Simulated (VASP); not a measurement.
# Dynamics of Ba2H3NO6 at finite temperature, part 2 of 3

Wanted: temperature, pressure and structure of Ba2H3NO6 along a short trajectory. The start is a cell from a database of measured crystal structures.

VASP 6.6.1; PBE with D3(BJ); plane waves and PAW (Ba_sv, O, N, H).

So far. Step 2 (Relax the host): The run ended after 35 ionic steps, 3.049 eV below its first step, once forces and stress met EDIFFG = -0.03.

### Step 3. Molecular dynamics

System of this step: Ba2H3NO6. Symmetry: P-62m, No. 189, hexagonal system. Conventional cell: a = 6.986 Å, b = 6.986 Å, c = 3.816 Å, α = 90.00°, β = 90.00°, γ = 120.00°. Nearest to Ba lie 9 O at 2.80 to 3.00 Å and 6 H at 3.08 Å. Nearest to O lie 1 H at 0.98 Å and 4 Ba at 2.80 Å. O has 1 N at 1.27 Å and 4 H at 2.67 Å and 2 Ba at 3.00 Å nearest. N has 3 O at 1.27 Å nearest. Nearest to H lie 5 O at 0.98 to 2.67 Å and 2 N at 2.87 Å and 4 Ba at 3.08 Å. Farther neighbours and most contacts between anions are not listed.

Few k-points, a looser threshold and, at fixed cell, a modest cutoff make many steps affordable, at some cost in the accuracy of forces and more in that of pressure. The electronic smearing is set to the highest ionic temperature of the stage, and to no less than 300 K.

The input, INCAR:

```
SYSTEM = Ba2H3NO6
PREC = Normal
ENCUT = 340
EDIFF = 1E-04
NELM = 120
ISMEAR = -1
SIGMA = 0.0259
LREAL = Auto
ALGO = VeryFast
GGA = PE
IVDW = 12
NBANDS = 88
LWAVE = .FALSE.
LCHARG = .FALSE.
NCORE = 4
LASPH = .TRUE.
IBRION = 0
NSW = 350
POTIM = 0.5
TEBEG = 300
TEEND = 300
ISYM = 0
ISIF = 2
NELMIN = 4
MAXMIX = 40
NBLOCK = 1
RANDOM_SEED = 940076 0 0
NWRITE = 1
MDALGO = 2
SMASS = 1
```

The input, POSCAR:

```
Ba2H3NO6
1.0
    6.9861299790      0.0000000000      0.0000000000
   -3.4930649895      6.0501660359      0.0000000000
    0.0000000000      0.0000000000      7.6317529684
Ba O N H
4 12 2 6
Direct
    0.6666666667      0.3333333333      0.0000000000
    0.6666666667      0.3333333333      0.5000000000
    0.3333333333      0.6666666667      0.0000000000
    0.3333333333      0.6666666667      0.5000000000
    0.0000000000      0.4473519017      0.2500000000
    0.0000000000      0.4473519017      0.7500000000
    0.5526480983      0.5526480983      0.2500000000
    0.5526480983      0.5526480983      0.7500000000
    0.4473519017      0.0000000000      0.2500000000
    0.4473519017      0.0000000000      0.7500000000
    0.8184880612      0.0000000000      0.0000000000
    0.8184880612      0.0000000000      0.5000000000
    0.0000000000      0.8184880612      0.0000000000
    0.0000000000      0.8184880612      0.5000000000
    0.1815119388      0.1815119388      0.0000000000
    0.1815119388      0.1815119388      0.5000000000
    0.0000000000      0.0000000000      0.0000000000
    0.0000000000      0.0000000000      0.5000000000
    0.0000000000      0.3076924468      0.2500000000
    0.0000000000      0.3076924468      0.7500000000
    0.6923075532      0.6923075532      0.2500000000
    0.6923075532      0.6923075532      0.7500000000
    0.3076924468      0.0000000000      0.2500000000
    0.3076924468      0.0000000000      0.7500000000
```

The input, KPOINTS:

```
Automatic mesh
0
Gamma
1 1 1
0 0 0
```

Potentials, in the order of the species: Ba_sv, O, N and H (PBE family, release 64).

On the command line:

```console
$ mpirun -np 4 vasp_gam
```

Output:

```text
[banner, memory and clock lines left out]
running    4 mpi-ranks, on    1 nodes
 distrk:  each k-point on    4 cores,    1 groups
 distr:  one band on    4 cores,    1 groups

 POSCAR found type information on POSCAR BaO N H
 POSCAR found :  4 types and      24 ions
 LDA part: xc-table for (Slater+PW92), standard interpolation
 POSCAR, INCAR and KPOINTS ok, starting setup
 FFT: planning ... GRIDC
 FFT: planning ... GRID_SOFT
 FFT: planning ... GRID
 WAVECAR not read
 prediction of wavefunctions initialized - no I/O
 entering main loop
       N       E                     dE             d eps       ncg     rms          rms(c)
RMM:   1     0.201346935366E+04    0.20135E+04   -0.41905E+04    88   0.866E+02
RMM:   2     0.587158178779E+03   -0.14263E+04   -0.14859E+04    88   0.271E+02
RMM:   3     0.165984164240E+03   -0.42117E+03   -0.52753E+03    88   0.178E+02
RMM:   4    -0.428043199026E+02   -0.20879E+03   -0.18638E+03    88   0.116E+02
RMM:   5    -0.117451123393E+03   -0.74647E+02   -0.62356E+02    88   0.648E+01
RMM:   6    -0.143110517715E+03   -0.25659E+02   -0.21730E+02    88   0.378E+01
RMM:   7    -0.152526213537E+03   -0.94157E+01   -0.82026E+01    88   0.214E+01
RMM:   8    -0.156143554792E+03   -0.36173E+01   -0.33326E+01    88   0.132E+01
RMM:   9    -0.158686232951E+03   -0.25427E+01   -0.24816E+01   207   0.800E+00
RMM:  10    -0.159047169909E+03   -0.36094E+00   -0.35510E+00   256   0.305E+00
RMM:  11    -0.159077539271E+03   -0.30369E-01   -0.33448E-01   272   0.984E-01
RMM:  12    -0.159083083522E+03   -0.55443E-02   -0.56084E-02   272   0.392E-01    0.263E+01
RMM:  13    -0.142318180289E+03    0.16765E+02   -0.71098E+01   287   0.198E+01    0.124E+01
RMM:  14    -0.141478436729E+03    0.83974E+00   -0.15366E+00   193   0.362E+00    0.708E+00
RMM:  15    -0.141106373511E+03    0.37206E+00   -0.99119E-01   193   0.344E+00    0.850E-01
RMM:  16    -0.141104982987E+03    0.13905E-02   -0.17233E-01   182   0.993E-01    0.451E-01
RMM:  17    -0.141108237880E+03   -0.32549E-02   -0.49724E-02   194   0.522E-01    0.180E-01
RMM:  18    -0.141109332002E+03   -0.10941E-02   -0.18411E-02   191   0.277E-01    0.762E-02
RMM:  19    -0.141109849228E+03   -0.51723E-03   -0.47042E-03   187   0.119E-01    0.380E-02
RMM:  20    -0.141110035242E+03   -0.18601E-03   -0.17759E-03   139   0.571E-02    0.201E-02
RMM:  21    -0.141110091181E+03   -0.55939E-04   -0.61769E-04   121   0.308E-02
      1 T=   300. E= -.14289669E+03 F= -.14378745E+03 E0= -.14378745E+03  EK= 0.89076E+00 SP= 0.00E+00 SK= 0.00E+00
 bond charge predicted
       N       E                     dE             d eps       ncg     rms          rms(c)
RMM:   1    -0.141094266189E+03    0.15769E-01   -0.11009E+00   176   0.355E+00    0.260E-01
RMM:   2    -0.141097906936E+03   -0.36407E-02   -0.48737E-02   173   0.849E-01    0.154E-01
RMM:   3    -0.141098576186E+03   -0.66925E-03   -0.70763E-03   184   0.250E-01    0.906E-02
RMM:   4    -0.141098619812E+03   -0.43626E-04   -0.13005E-03   170   0.101E-01    0.371E-02
RMM:   5    -0.141098654721E+03   -0.34909E-04   -0.41762E-04   143   0.469E-02
      2 T=   296. E= -.14289550E+03 F= -.14377611E+03 E0= -.14377611E+03  EK= 0.88061E+00 SP= -.20E-06 SK= 0.50E-09
[... from here on, the cycles between the ionic steps are left out ...]
      6 T=   268. E= -.14289438E+03 F= -.14369129E+03 E0= -.14369129E+03  EK= 0.79697E+00 SP= -.60E-04 SK= 0.50E-05
     11 T=   256. E= -.14289546E+03 F= -.14365713E+03 E0= -.14365713E+03  EK= 0.76210E+00 SP= -.48E-03 SK= 0.56E-04
     16 T=   232. E= -.14289457E+03 F= -.14358239E+03 E0= -.14358239E+03  EK= 0.68907E+00 SP= -.15E-02 SK= 0.27E-03
     21 T=   231. E= -.14289525E+03 F= -.14357915E+03 E0= -.14357915E+03  EK= 0.68663E+00 SP= -.34E-02 SK= 0.67E-03
     26 T=   218. E= -.14289520E+03 F= -.14353894E+03 E0= -.14353894E+03  EK= 0.64852E+00 SP= -.62E-02 SK= 0.14E-02
     31 T=   197. E= -.14289497E+03 F= -.14347256E+03 E0= -.14347256E+03  EK= 0.58512E+00 SP= -.10E-01 SK= 0.25E-02
     36 T=   190. E= -.14289578E+03 F= -.14345077E+03 E0= -.14345077E+03  EK= 0.56578E+00 SP= -.15E-01 SK= 0.45E-02
     41 T=   172. E= -.14289469E+03 F= -.14339262E+03 E0= -.14339262E+03  EK= 0.51279E+00 SP= -.22E-01 SK= 0.71E-02
     46 T=   190. E= -.14289609E+03 F= -.14344087E+03 E0= -.14344087E+03  EK= 0.56458E+00 SP= -.30E-01 SK= 0.10E-01
     51 T=   179. E= -.14289482E+03 F= -.14340007E+03 E0= -.14340007E+03  EK= 0.53108E+00 SP= -.40E-01 SK= 0.14E-01
     56 T=   188. E= -.14289619E+03 F= -.14342086E+03 E0= -.14342086E+03  EK= 0.55754E+00 SP= -.51E-01 SK= 0.18E-01
     61 T=   161. E= -.14289515E+03 F= -.14333361E+03 E0= -.14333361E+03  EK= 0.47866E+00 SP= -.64E-01 SK= 0.24E-01
     66 T=   152. E= -.14289602E+03 F= -.14330126E+03 E0= -.14330126E+03  EK= 0.45331E+00 SP= -.79E-01 SK= 0.31E-01
     71 T=   137. E= -.14289577E+03 F= -.14324859E+03 E0= -.14324859E+03  EK= 0.40854E+00 SP= -.95E-01 SK= 0.40E-01
     76 T=   127. E= -.14289557E+03 F= -.14320890E+03 E0= -.14320890E+03  EK= 0.37762E+00 SP= -.11E+00 SK= 0.50E-01
     81 T=   132. E= -.14289613E+03 F= -.14321442E+03 E0= -.14321442E+03  EK= 0.39122E+00 SP= -.13E+00 SK= 0.62E-01
     86 T=   130. E= -.14289527E+03 F= -.14319872E+03 E0= -.14319872E+03  EK= 0.38675E+00 SP= -.16E+00 SK= 0.75E-01
     91 T=   163. E= -.14289671E+03 F= -.14328619E+03 E0= -.14328619E+03  EK= 0.48499E+00 SP= -.18E+00 SK= 0.88E-01
     96 T=   166. E= -.14289550E+03 F= -.14327951E+03 E0= -.14327951E+03  EK= 0.49453E+00 SP= -.21E+00 SK= 0.10E+00
    101 T=   191. E= -.14289693E+03 F= -.14333745E+03 E0= -.14333745E+03  EK= 0.56845E+00 SP= -.24E+00 SK= 0.11E+00
    106 T=   182. E= -.14289576E+03 F= -.14329145E+03 E0= -.14329145E+03  EK= 0.54222E+00 SP= -.27E+00 SK= 0.12E+00
    111 T=   196. E= -.14289653E+03 F= -.14331134E+03 E0= -.14331134E+03  EK= 0.58192E+00 SP= -.30E+00 SK= 0.13E+00
    116 T=   204. E= -.14289613E+03 F= -.14331385E+03 E0= -.14331385E+03  EK= 0.60631E+00 SP= -.33E+00 SK= 0.15E+00
    121 T=   223. E= -.14289644E+03 F= -.14334553E+03 E0= -.14334553E+03  EK= 0.66294E+00 SP= -.37E+00 SK= 0.16E+00
    126 T=   241. E= -.14289718E+03 F= -.14337320E+03 E0= -.14337320E+03  EK= 0.71679E+00 SP= -.40E+00 SK= 0.16E+00
    131 T=   228. E= -.14289634E+03 F= -.14330385E+03 E0= -.14330385E+03  EK= 0.67729E+00 SP= -.44E+00 SK= 0.17E+00
    136 T=   231. E= -.14289746E+03 F= -.14328685E+03 E0= -.14328685E+03  EK= 0.68723E+00 SP= -.48E+00 SK= 0.18E+00
    141 T=   216. E= -.14289602E+03 F= -.14321268E+03 E0= -.14321268E+03  EK= 0.64294E+00 SP= -.52E+00 SK= 0.19E+00
    146 T=   252. E= -.14289774E+03 F= -.14328884E+03 E0= -.14328884E+03  EK= 0.74799E+00 SP= -.56E+00 SK= 0.20E+00
    151 T=   258. E= -.14289679E+03 F= -.14327390E+03 E0= -.14327390E+03  EK= 0.76765E+00 SP= -.60E+00 SK= 0.20E+00
    156 T=   273. E= -.14289820E+03 F= -.14328363E+03 E0= -.14328363E+03  EK= 0.81258E+00 SP= -.64E+00 SK= 0.21E+00
    161 T=   252. E= -.14289748E+03 F= -.14318348E+03 E0= -.14318348E+03  EK= 0.74805E+00 SP= -.68E+00 SK= 0.21E+00
    166 T=   232. E= -.14289755E+03 F= -.14309229E+03 E0= -.14309229E+03  EK= 0.69108E+00 SP= -.72E+00 SK= 0.22E+00
    171 T=   223. E= -.14289789E+03 F= -.14303330E+03 E0= -.14303330E+03  EK= 0.66279E+00 SP= -.76E+00 SK= 0.23E+00
    176 T=   206. E= -.14289722E+03 F= -.14295107E+03 E0= -.14295107E+03  EK= 0.61317E+00 SP= -.80E+00 SK= 0.24E+00
    181 T=   219. E= -.14289887E+03 F= -.14295921E+03 E0= -.14295921E+03  EK= 0.65046E+00 SP= -.85E+00 SK= 0.26E+00
    186 T=   194. E= -.14289726E+03 F= -.14285355E+03 E0= -.14285355E+03  EK= 0.57822E+00 SP= -.89E+00 SK= 0.27E+00
    191 T=   212. E= -.14289929E+03 F= -.14287650E+03 E0= -.14287650E+03  EK= 0.63077E+00 SP= -.94E+00 SK= 0.29E+00
    196 T=   188. E= -.14289739E+03 F= -.14277006E+03 E0= -.14277006E+03  EK= 0.55791E+00 SP= -.99E+00 SK= 0.30E+00
    201 T=   205. E= -.14289930E+03 F= -.14279074E+03 E0= -.14279074E+03  EK= 0.61012E+00 SP= -.10E+01 SK= 0.32E+00
    206 T=   188. E= -.14289803E+03 F= -.14270742E+03 E0= -.14270742E+03  EK= 0.56021E+00 SP= -.11E+01 SK= 0.34E+00
    211 T=   203. E= -.14289923E+03 F= -.14271721E+03 E0= -.14271721E+03  EK= 0.60430E+00 SP= -.11E+01 SK= 0.35E+00
    216 T=   221. E= -.14289940E+03 F= -.14273325E+03 E0= -.14273325E+03  EK= 0.65596E+00 SP= -.12E+01 SK= 0.37E+00
    221 T=   224. E= -.14289879E+03 F= -.14270156E+03 E0= -.14270156E+03  EK= 0.66735E+00 SP= -.12E+01 SK= 0.38E+00
    226 T=   242. E= -.14290006E+03 F= -.14271439E+03 E0= -.14271439E+03  EK= 0.72064E+00 SP= -.13E+01 SK= 0.40E+00
    231 T=   222. E= -.14289811E+03 F= -.14260614E+03 E0= -.14260614E+03  EK= 0.65926E+00 SP= -.14E+01 SK= 0.41E+00
    236 T=   269. E= -.14290084E+03 F= -.14270240E+03 E0= -.14270240E+03  EK= 0.79852E+00 SP= -.14E+01 SK= 0.42E+00
    241 T=   280. E= -.14289822E+03 F= -.14268171E+03 E0= -.14268171E+03  EK= 0.83277E+00 SP= -.15E+01 SK= 0.42E+00
    246 T=   377. E= -.14290134E+03 F= -.14290950E+03 E0= -.14290950E+03  EK= 0.11209E+01 SP= -.15E+01 SK= 0.42E+00
    251 T=   413. E= -.14289899E+03 F= -.14294039E+03 E0= -.14294039E+03  EK= 0.12282E+01 SP= -.16E+01 SK= 0.40E+00
    256 T=   473. E= -.14290137E+03 F= -.14303518E+03 E0= -.14303518E+03  EK= 0.14049E+01 SP= -.16E+01 SK= 0.37E+00
    261 T=   456. E= -.14290008E+03 F= -.14290336E+03 E0= -.14290336E+03  EK= 0.13551E+01 SP= -.17E+01 SK= 0.34E+00
    266 T=   446. E= -.14290079E+03 F= -.14279692E+03 E0= -.14279692E+03  EK= 0.13268E+01 SP= -.17E+01 SK= 0.32E+00
    271 T=   470. E= -.14290140E+03 F= -.14279698E+03 E0= -.14279698E+03  EK= 0.13981E+01 SP= -.18E+01 SK= 0.29E+00
    276 T=   496. E= -.14290019E+03 F= -.14279554E+03 E0= -.14279554E+03  EK= 0.14754E+01 SP= -.18E+01 SK= 0.26E+00
    281 T=   556. E= -.14290242E+03 F= -.14290008E+03 E0= -.14290008E+03  EK= 0.16540E+01 SP= -.19E+01 SK= 0.23E+00
    286 T=   540. E= -.14290012E+03 F= -.14277134E+03 E0= -.14277134E+03  EK= 0.16040E+01 SP= -.19E+01 SK= 0.20E+00
    291 T=   567. E= -.14290381E+03 F= -.14278798E+03 E0= -.14278798E+03  EK= 0.16862E+01 SP= -.20E+01 SK= 0.16E+00
    296 T=   503. E= -.14290025E+03 F= -.14253263E+03 E0= -.14253263E+03  EK= 0.14956E+01 SP= -.20E+01 SK= 0.14E+00
    301 T=   527. E= -.14290381E+03 F= -.14255439E+03 E0= -.14255439E+03  EK= 0.15682E+01 SP= -.20E+01 SK= 0.11E+00
    306 T=   480. E= -.14290070E+03 F= -.14236207E+03 E0= -.14236207E+03  EK= 0.14266E+01 SP= -.21E+01 SK= 0.96E-01
    311 T=   490. E= -.14290350E+03 F= -.14235268E+03 E0= -.14235268E+03  EK= 0.14579E+01 SP= -.21E+01 SK= 0.78E-01
    316 T=   440. E= -.14290214E+03 F= -.14216562E+03 E0= -.14216562E+03  EK= 0.13082E+01 SP= -.21E+01 SK= 0.66E-01
    321 T=   405. E= -.14290335E+03 F= -.14202951E+03 E0= -.14202951E+03  EK= 0.12027E+01 SP= -.21E+01 SK= 0.56E-01
    326 T=   364. E= -.14290355E+03 F= -.14188546E+03 E0= -.14188546E+03  EK= 0.10836E+01 SP= -.22E+01 SK= 0.51E-01
    331 T=   323. E= -.14290191E+03 F= -.14173656E+03 E0= -.14173656E+03  EK= 0.95973E+00 SP= -.22E+01 SK= 0.48E-01
    336 T=   352. E= -.14290392E+03 F= -.14180568E+03 E0= -.14180568E+03  EK= 0.10476E+01 SP= -.22E+01 SK= 0.46E-01
    341 T=   367. E= -.14290233E+03 F= -.14182342E+03 E0= -.14182342E+03  EK= 0.10897E+01 SP= -.22E+01 SK= 0.42E-01
    346 T=   440. E= -.14290564E+03 F= -.14202104E+03 E0= -.14202104E+03  EK= 0.13074E+01 SP= -.22E+01 SK= 0.36E-01
    349 T=   433. E= -.14290364E+03 F= -.14198344E+03 E0= -.14198344E+03  EK= 0.12862E+01 SP= -.22E+01 SK= 0.31E-01
Information: wavefunction orthogonal band   77  0.8962
Information: wavefunction orthogonal band   79  0.8770
Information: wavefunction orthogonal band   85  0.8736
Information: wavefunction orthogonal band   86  0.8982
 bond charge predicted
 prediction of wavefunctions
       N       E                     dE             d eps       ncg     rms          rms(c)
RMM:   1    -0.139275505844E+03    0.27356E-01   -0.27668E-02   193   0.314E-01    0.295E-02
RMM:   2    -0.139275949650E+03   -0.44381E-03   -0.46428E-03   209   0.150E-01    0.131E-02
RMM:   3    -0.139276011714E+03   -0.62064E-04   -0.88231E-04   167   0.541E-02    0.104E-02
RMM:   4    -0.139276012045E+03   -0.33145E-06   -0.10034E-04   111   0.227E-02
    350 T=   425. E= -.14290281E+03 F= -.14195663E+03 E0= -.14195663E+03  EK= 0.12646E+01 SP= -.22E+01 SK= 0.30E-01
Information: wavefunction orthogonal band   79  0.8909
Information: wavefunction orthogonal band   80  0.8987
Information: wavefunction orthogonal band   81  0.8893
 bond charge predicted
 prediction of wavefunctions
 wavefunctions rotated
```

Run time: 6.9 min. Hardware: 4 MPI ranks of Intel Xeon 6975P-C (Granite Rapids), shared host; peak memory 0.66 GiB; 26 min of CPU time.

From OUTCAR (step 3):

```text
 Found      1 irreducible k-points:

   k-points           NKPTS =      1   k-points in BZ     NKDIM =      1   number of bands    NBANDS=     88

   dimension x,y,z NGX =    32 NGY =   32 NGZ =   36
   dimension x,y,z NGXF=    64 NGYF=   64 NGZF=   72

   ENCUT  =  340.0 eV  24.99 Ry    5.00 a.u.  10.50 10.50 11.47*2*pi/ulx,y,z

   NELECT =     128.0000    total number of electrons

 Edisp (eV)   -2.68057

 E-fermi :   1.0372

 k-point     1 :       0.0000    0.0000    0.0000
  band No.  band energies     occupation
    ...
     60      -0.1604      2.00000
     61      -0.0121      2.00000
     62       0.1651      2.00000
     63       0.3140      2.00000
     64       0.3691      2.00000
     65       2.7300      0.00000
     66       2.9079      0.00000
     67       4.5465      0.00000
     68       5.2127      0.00000
     69       6.1072      0.00000
    ...

 Edisp (eV)   -2.68061

  Total     -30.95581   -32.42504   -28.79016    -0.28389    -0.11765    -0.55853
  in kB    -153.75334  -161.05078  -142.99684    -1.41005    -0.58436    -2.77417
  external pressure =     -152.60 kB  Pullay stress =        0.00 kB

  energy-cutoff  :      340.00
  volume of cell :      322.57
      direct lattice vectors                 reciprocal lattice vectors
     6.986129979  0.000000000  0.000000000     0.143140766  0.082642360  0.000000000
    -3.493064990  6.050166036  0.000000000     0.000000000  0.165284720  0.000000000
     0.000000000  0.000000000  7.631752968     0.000000000  0.000000000  0.131031495

 POSITION                                       TOTAL-FORCE (eV/Angst)
 -----------------------------------------------------------------------------------
      3.34310      1.99390      7.57561        -0.211518     -0.466188      0.394385
      3.72943      2.06718      3.92417        -1.286771     -0.635978     -0.674116
     -0.14176      4.06173      7.55479         0.499308      0.825628      0.624899
      0.15931      3.83632      3.84668        -0.525126      1.485879      0.353370
      5.00432      2.93271      1.68321         0.091883      0.778080      0.188407
     -1.72867      3.03451      5.69574         0.607914     -0.668396      0.622894
      1.64004      3.30998      1.99499         2.210131      1.429138     -0.688269
      2.09469      3.42420      5.84799         0.006888      1.416262     -0.391201
     -0.47007      5.96876      1.78584         0.291965      0.131174      0.010827
      2.85213      0.09925      5.61334        -0.621332     -0.612175     -0.072952
      5.84736      0.17246      6.96068         0.962776      0.201032      0.596135
      2.30015      5.94742      3.68192         0.948545      0.038201      0.194156
      3.78772      5.17256      0.69543        -0.367070     -0.328160     -0.320840
     -2.68349      4.98602      4.03401        -1.021844      1.003996     -0.218837
      0.78589      1.16942      0.04531        -2.070577     -0.989518     -0.416026
      0.63154      1.14208      3.83560         0.106979     -0.015528      0.054649
     -0.03404      0.12743      0.01732         0.596579      1.499455      0.020635
     -3.39571      6.04951      3.86305        -0.751850     -1.016513     -0.443047
      5.58282      2.19872      1.84700         0.957784     -1.395741      0.048440
     -1.20800      2.25787      6.00052        -0.197669     -0.335018     -0.221375
      2.27565      4.12153      2.02412        -1.284975     -1.517914     -0.267622
      2.52561      4.32980      5.90044        -0.599626     -1.062650     -0.116829
      2.05737      0.03583      1.69361         0.123788     -0.174517      0.217578
     -1.56843      5.88778      5.31252         1.532923      0.415740      0.469311
 -----------------------------------------------------------------------------------
    total drift:                               -0.000897      0.006289     -0.035426

  FREE ENERGIE OF THE ION-ELECTRON SYSTEM (eV)
  ---------------------------------------------------
  free  energy   TOTEN  =      -141.9566256653 eV

  energy  without entropy=     -141.9566256653  energy(sigma->0) =     -141.95662567

[... 3 further parts left out ...]
```

(Continued in part 3 of 3.)

[Lines on the potential files, build, host, timing and source positions are cut from VASP's logs without a mark.]

[Logs are printed without paths, hosts, clocks, repeated set-up lines and the standing remarks that a program may print on its own settings, such as how far it seeks lower states.]

[Hosts, paths, dates, database ids (printed as entryN), source tags and the programs' standing remarks are cut or masked in the printed files.]

[Runs that stopped without an error message from VASP are left out.]
